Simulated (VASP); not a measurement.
# KRb2GaF6 (Fm-3m) in VASP: a series of runs

Runs on KRb2GaF6. Level: r2SCAN. Tasks: single point.

All numbers are computed with VASP 6.6.1; they aren't measurements. Logs are shortened: lines on timing, memory, paths and dates and some standing lists are left out, and cuts for length are marked.

**1. The cell of the first run**

It takes space group Fm-3m (No. 225, cubic). Conventional cell: a = 8.877 Å, b = 8.877 Å, c = 8.877 Å, α = 90.00°, β = 90.00°, γ = 90.00°. K (site symmetry m-3m) has 6 F at 2.54 Å within 3.3 Å. Rb (site symmetry -43m) has 12 F at 3.15 Å and 4 Ga at 3.84 Å and 4 K at 3.84 Å within 4.2 Å. Within 2.5 Å of Ga (site symmetry m-3m) lie 6 F at 1.90 Å. F (site symmetry 4mm) has 1 Ga at 1.90 Å and 1 K at 2.54 Å and 4 F at 2.69 Å within 2.7 Å.

**2. Single point, r2SCAN (17.49 Å³/atom)**

POSCAR

```
KRb2GaF6
1.0
    0.0000000000      4.4385814704      4.4385814704
    4.4385814704      0.0000000000      4.4385814704
    4.4385814704      4.4385814704      0.0000000000
K Rb Ga F
1 2 1 6
Direct
    0.5000000000      0.5000000000      0.5000000000
    0.7500000000      0.7500000000      0.7500000000
    0.2500000000      0.2500000000      0.2500000000
    0.0000000000      0.0000000000      0.0000000000
    0.7857065699      0.2142934301      0.7857065699
    0.2142934301      0.2142934301      0.7857065699
    0.7857065699      0.7857065699      0.2142934301
    0.7857065699      0.2142934301      0.2142934301
    0.2142934301      0.7857065699      0.2142934301
    0.2142934301      0.7857065699      0.7857065699
```

INCAR.step1

```
ALGO = Normal
EDIFF = 1E-4
ENCUT = 520
GGA = PE
ISMEAR = 0
LASPH = T
LCHARG = F
LREAL = F
LWAVE = T
NBANDS = 52
NELM = 100
PREC = Accurate
SIGMA = 0.02
```

INCAR.step2

```
ALGO = Normal
EDIFF = 1E-7
ENCUT = 520
ISIF = 2
ISMEAR = 0
ISTART = 1
LASPH = T
LCHARG = T
LELF = T
LMIXTAU = T
LREAL = F
LVHAR = T
LWAVE = F
METAGGA = R2SCAN
NBANDS = 52
NELM = 100
PREC = Accurate
SIGMA = 0.02
```

KPOINTS

```
k-points
0
Gamma
  6 6 6
```

Potentials or basis: VASP PAW PBE potentials, release 64 (K_sv, Rb_sv, Ga_d, F).

Command:

```bash
$ cat potpaw_PBE.64/K_sv/POTCAR potpaw_PBE.64/Rb_sv/POTCAR potpaw_PBE.64/Ga_d/POTCAR potpaw_PBE.64/F/POTCAR > POTCAR
$ cp INCAR.step1 INCAR
$ mpirun -np 1 vasp_std > vasp.out
$ cp INCAR.step2 INCAR
$ mpirun -np 1 vasp_std > vasp.out
```

OUTCAR:

```text
EDIFF = 1E-7
   ENCUT = 520
   ISIF = 2
   ISMEAR = 0
   ISTART = 1
   LASPH = T
   LREAL = F
   METAGGA = R2SCAN
   NELM = 100
   PREC = Accurate

 ion  position               nearest neighbor table
   1  0.500  0.500  0.500-   5 2.54   6 2.54   7 2.54   8 2.54   9 2.54  10 2.54   2 3.84   3 3.84
                             3 3.84   3 3.84   3 3.84   2 3.84   2 3.84   2 3.84
   2  0.750  0.750  0.750-   5 3.15   7 3.15  10 3.15   7 3.15   8 3.15   9 3.15   5 3.15   6 3.15
                             8 3.15   6 3.15   9 3.15  10 3.15   1 3.84   4 3.84   1 3.84   1 3.84
   3  0.250  0.250  0.250-   5 3.15   7 3.15   8 3.15   7 3.15   9 3.15  10 3.15   5 3.15   6 3.15
                            10 3.15   6 3.15   8 3.15   9 3.15   4 3.84   1 3.84   4 3.84   4 3.84
   4  0.000  0.000  0.000-   5 1.90   6 1.90   7 1.90   8 1.90   9 1.90  10 1.90   2 3.84   3 3.84
                             2 3.84   2 3.84   2 3.84   3 3.84   3 3.84   3 3.84
   5  0.786  0.214  0.786-   4 1.90   1 2.54   2 3.15   2 3.15   3 3.15   3 3.15
   6  0.214  0.214  0.786-   4 1.90   1 2.54   2 3.15   3 3.15   2 3.15   3 3.15
   7  0.786  0.786  0.214-   4 1.90   1 2.54   2 3.15   2 3.15   3 3.15   3 3.15
   8  0.786  0.214  0.214-   4 1.90   1 2.54   2 3.15   3 3.15   2 3.15   3 3.15
   9  0.214  0.786  0.214-   4 1.90   1 2.54   2 3.15   3 3.15   2 3.15   3 3.15
  10  0.214  0.786  0.786-   4 1.90   1 2.54   2 3.15   2 3.15   3 3.15   3 3.15

  LATTYP: Found a face centered cubic cell.
 ALAT       =     8.8771629408

  Lattice vectors:

 A1 = (   0.0000000000,   4.4385814704,   4.4385814704)
 A2 = (   4.4385814704,   0.0000000000,   4.4385814704)
 A3 = (   4.4385814704,   4.4385814704,   0.0000000000)

Analysis of symmetry for initial positions (statically):
=====================================================================
 Subroutine PRICEL returns:
 Original cell was already a primitive cell.

 Routine SETGRP: Setting up the symmetry group for a
 face centered cubic supercell.

 Subroutine GETGRP returns: Found 48 space group operations
 (whereof 48 operations were pure point group operations)
 out of a pool of 48 trial point group operations.

The static configuration has the point symmetry O_h .

Analysis of symmetry for dynamics (positions and initial velocities):
=====================================================================
 Subroutine PRICEL returns:
 Original cell was already a primitive cell.

 Routine SETGRP: Setting up the symmetry group for a
 face centered cubic supercell.

 Subroutine GETGRP returns: Found 48 space group operations
 (whereof 48 operations were pure point group operations)
 out of a pool of 48 trial point group operations.

The dynamic configuration has the point symmetry O_h .

 Subroutine INISYM returns: Found 48 space group operations
 (whereof 48 operations are pure point group operations),
 and found     1 'primitive' translations

----------------------------------------------------------------------------------------

                                     Primitive cell

  volume of cell :     174.8890

  direct lattice vectors                    reciprocal lattice vectors
     0.000000000  4.438581470  4.438581470    -0.112648603  0.112648603  0.112648603
     4.438581470  0.000000000  4.438581470     0.112648603 -0.112648603  0.112648603
     4.438581470  4.438581470  0.000000000     0.112648603  0.112648603 -0.112648603

  length of vectors
     6.277102113  6.277102113  6.277102113     0.195113103  0.195113103  0.195113103

  position of ions in fractional coordinates (direct lattice)
     0.500000000  0.500000000  0.500000000
     0.750000000  0.750000000  0.750000000
     0.250000000  0.250000000  0.250000000
     0.000000000  0.000000000  0.000000000
     0.785706570  0.214293430  0.785706570
     0.214293430  0.214293430  0.785706570
     0.785706570  0.785706570  0.214293430
     0.785706570  0.214293430  0.214293430
     0.214293430  0.785706570  0.214293430
     0.214293430  0.785706570  0.785706570

  ion indices of the primitive-cell ions
   primitive index   ion index
                 1           1
                 2           2
                 3           3
                 4           4
                 5           5
                 6           6
                 7           7
                 8           8
                 9           9
                10          10

----------------------------------------------------------------------------------------

 KPOINTS: k-points

Automatic generation of k-mesh.
 Grid dimensions read from file:
 generate k-points for:    6    6    6

 Generating k-lattice:

  Cartesian coordinates                     Fractional coordinates (reciprocal lattice)
    -0.018774767  0.018774767  0.018774767     0.166666667  0.000000000  0.000000000
     0.018774767 -0.018774767  0.018774767     0.000000000  0.166666667  0.000000000
     0.018774767  0.018774767 -0.018774767     0.000000000  0.000000000  0.166666667

  Length of vectors
     0.032518851  0.032518851  0.032518851

  Shift w.r.t. Gamma in fractional coordinates (k-lattice)
     0.000000000  0.000000000  0.000000000

 Subroutine IBZKPT returns following result:
 ===========================================

 Found     16 irreducible k-points:

 Following reciprocal coordinates:
            Coordinates               Weight
  0.000000  0.000000  0.000000      1.000000
  0.166667  0.000000  0.000000      8.000000
  0.333333  0.000000  0.000000      8.000000
  0.500000  0.000000  0.000000      4.000000
  0.166667  0.166667  0.000000      6.000000
  0.333333  0.166667  0.000000     24.000000
[... 8 lines left out ...]
 -0.333333  0.333333  0.166667     24.000000
 -0.333333  0.500000  0.166667     12.000000
   k-points           NKPTS =     16   k-points in BZ     NKDIM =     16   number of bands    NBANDS=     52
   number of dos      NEDOS =    301   number of ions     NIONS =     10
   total plane-waves  NPLWV = 110592
   dimension x,y,z NGX =    48 NGY =   48 NGZ =   48
   dimension x,y,z NGXF=    96 NGYF=   96 NGZF=   96
   ions per type =               1   2   1   6
   NGX,Y,Z   is equivalent  to a cutoff of  12.71, 12.71, 12.71 a.u.
   NGXF,Y,Z  is equivalent  to a cutoff of  25.43, 25.43, 25.43 a.u.
 SYSTEM =  unknown system
   PREC   = accura    normal or accurate (medium, high low for compatibility)
   ISTART =      1    job   : 0-new  1-cont  2-samecut
   ICHARG =      0    charge: 1-file 2-atom 10-const
   ISPIN  =      1    spin polarized calculation?
   LNONCOLLINEAR =      F non collinear calculations
   LSORBIT =      F    spin-orbit coupling
   LASPH  =      T    aspherical Exc in radial PAW
   ENCUT  =  520.0 eV  38.22 Ry    6.18 a.u.  11.67 11.67 11.67*2*pi/ulx,y,z
   NELM   =    100;   NELMIN=  2; NELMDL=  0     # of ELM steps
   EDIFF  = 0.1E-06   stopping-criterion for ELM
   LREAL  =      F    real-space projection
   EDIFFG = 0.1E-05   stopping-criterion for IOM
   NSW    =      0    number of steps for IOM
   IBRION =     -1    ionic relax: 0-MD 1-quasi-New 2-CG
   NFREE  =      0    steps in history (QN), initial steepest desc. (CG)
   ISIF   =      2    stress and relaxation
   ISYM   =      2    0-nonsym 1-usesym 2-fastsym
   POTIM  = 0.5000    time-step for ionic-motion
   TEBEG  =    0.0;   TEEND  =   0.0 temperature during run
   PSTRESS=    0.0 pullay stress
   NELECT =      82.0000    total number of electrons
   NUPDOWN=      -1.0000    fix difference up-down
   EMIN   =  10.00;   EMAX   =-10.00  energy-range for DOS
   EFERMI =   0.00;   METHOD = LEGACY
   ISMEAR =     0;   SIGMA  =   0.02  broadening in eV -4-tet -1-fermi 0-gaus
   EFERMI_NEDOS =   21; number of points for ismear=-14 and -15
   IALGO  =     38    algorithm
   IMIX   =      4    mixing-type and parameters
     AMIX     =   0.40;   BMIX     =  1.00
     AMIX_MAG =   1.60;   BMIX_MAG =  1.00
  volume/ion in A,a.u.               =      17.49       118.02
  Fermi-wavevector in a.u.,A,eV,Ry     =   1.271819  2.403389 22.007739  1.617523
  Thomas-Fermi vector in A             =   2.404731
   LORBIT       =      0    0 simple, 1 ext, 2 COOP (PROOUT), +10 PAW based schemes
   METAGGA = R2SCAN    functional components
   LHFCALC =     F    Hartree Fock is set to
   AEXX    =    0.0000 exact exchange contribution
   IVDW    =     0    specifies the selected vdW correction
   LEPSILON=     F    determine dielectric tensor
   LRPA    =     F    only Hartree local field effects (RPA)
 non-spin polarized calculation
 Gauss-broadening in eV      SIGMA  =   0.02
  energy-cutoff  :      520.00
  volume of cell :      174.89
 maximum number of plane-waves:      4730
 NGX is ok and might be reduce to    48
   NGX = 23   NGY = 23   NGZ = 23

 number of electron      81.9999988 magnetization

 Free energy of the ion-electron system (eV)
  ---------------------------------------------------
  ext. energy  EPLUGINS =         0.00000000
  ---------------------------------------------------
  free energy    TOTEN  =       -94.45215146 eV

  energy without entropy =      -94.45215146  energy(sigma->0) =      -94.45215146

 E-fermi :  -2.8684     XC(G=0):  -9.2983

 val. band max:       -2.9623235632   @ k =   0.0000   0.0000   0.0000
 cond. band min:       3.9718640930   @ k =   0.0000   0.0000   0.0000
 fundamental gap:      6.9341876562
 Fermi energy:        -2.8684269708

 k-point     1 :       0.0000    0.0000    0.0000
  band No.  band energies     occupation
      1     -29.4348      2.00000
      2     -26.5221      2.00000
      3     -26.4787      2.00000
      4     -24.1423      2.00000
      5     -23.6862      2.00000
      6     -23.6862      2.00000
[... 44 lines left out ...]
     51       8.3238      0.00000
     52      10.4596      0.00000
[... 823 lines left out ...]
     51       9.3151      0.00000
     52       9.5501      0.00000

------------------------ aborting loop because EDIFF is reached ----------------------------------------

  FORCE on cell =-STRESS in cart. coord.  units (eV):
  Direction    XX          YY          ZZ          XY          YZ          ZX
  --------------------------------------------------------------------------------------
  -------------------------------------------------------------------------------------
  Total       -0.8786501     -0.8786501     -0.8786501     -0.0000000     -0.0000000      0.0000000
  in kB       -8.0494083     -8.0494083     -8.0494083     -0.0000000     -0.0000000      0.0000000
  external PRESSURE =      -8.0494083 kB  Pullay stress =       0.0000000 kB

 VOLUME and BASIS-vectors are now :
 -----------------------------------------------------------------------------
  energy-cutoff  :      520.00
  volume of cell :      174.89
      direct lattice vectors                 reciprocal lattice vectors
     0.000000000  4.438581470  4.438581470    -0.112648603  0.112648603  0.112648603
     4.438581470  0.000000000  4.438581470     0.112648603 -0.112648603  0.112648603
     4.438581470  4.438581470  0.000000000     0.112648603  0.112648603 -0.112648603

 POSITION                                       TOTAL-FORCE (eV/Angst)
 -----------------------------------------------------------------------------------
      4.43858      4.43858      4.43858         0.000000     -0.000000      0.000000
      6.65787      6.65787      6.65787         0.000000     -0.000000      0.000000
      2.21929      2.21929      2.21929         0.000000     -0.000000     -0.000000
      0.00000      0.00000      0.00000         0.000000     -0.000000      0.000000
      4.43858      6.97485      4.43858         0.000000     -0.137483      0.000000
      4.43858      4.43858      1.90232         0.000000     -0.000000      0.137483
      4.43858      4.43858      6.97485         0.000000     -0.000000     -0.137483
      1.90232      4.43858      4.43858         0.137483     -0.000000      0.000000
      4.43858      1.90232      4.43858         0.000000      0.137483      0.000000
      6.97485      4.43858      4.43858        -0.137483     -0.000000      0.000000
 -----------------------------------------------------------------------------------
    total drift:                               -0.000000     -0.000000     -0.000000

  FREE ENERGIE OF THE ION-ELECTRON SYSTEM (eV)
  ---------------------------------------------------
  free  energy   TOTEN  =       -94.4521514560 eV

  energy  without entropy=      -94.4521514560  energy(sigma->0) =      -94.45215146
```

Run time: 7.3 min. Hardware: 1 thread of Intel Xeon Platinum 8488C (Sapphire Rapids), shared host; peak memory 0.45 GiB.

Results:

```
Free energy            : -94.4522 eV
Pressure               : -0.8 GPa
Largest force          : 0.137 eV/Å
Band gap on the k mesh : 6.93 eV
```

Forces in eV/Å, atoms in the order of the input:
```
K    0.000  0.000  0.000
Rb   0.000  0.000  0.000
Rb   0.000  0.000  0.000
Ga   0.000  0.000  0.000
F    0.000 -0.137  0.000
F    0.000  0.000  0.137
F    0.000  0.000 -0.137
F    0.137  0.000  0.000
F    0.000  0.137  0.000
F   -0.137  0.000  0.000
```

Caveat: the PAW data sets were made with another functional, which shifts forces and pressure a little. A k mesh can miss the band edges.

(Part 1 of 2 ends here.)
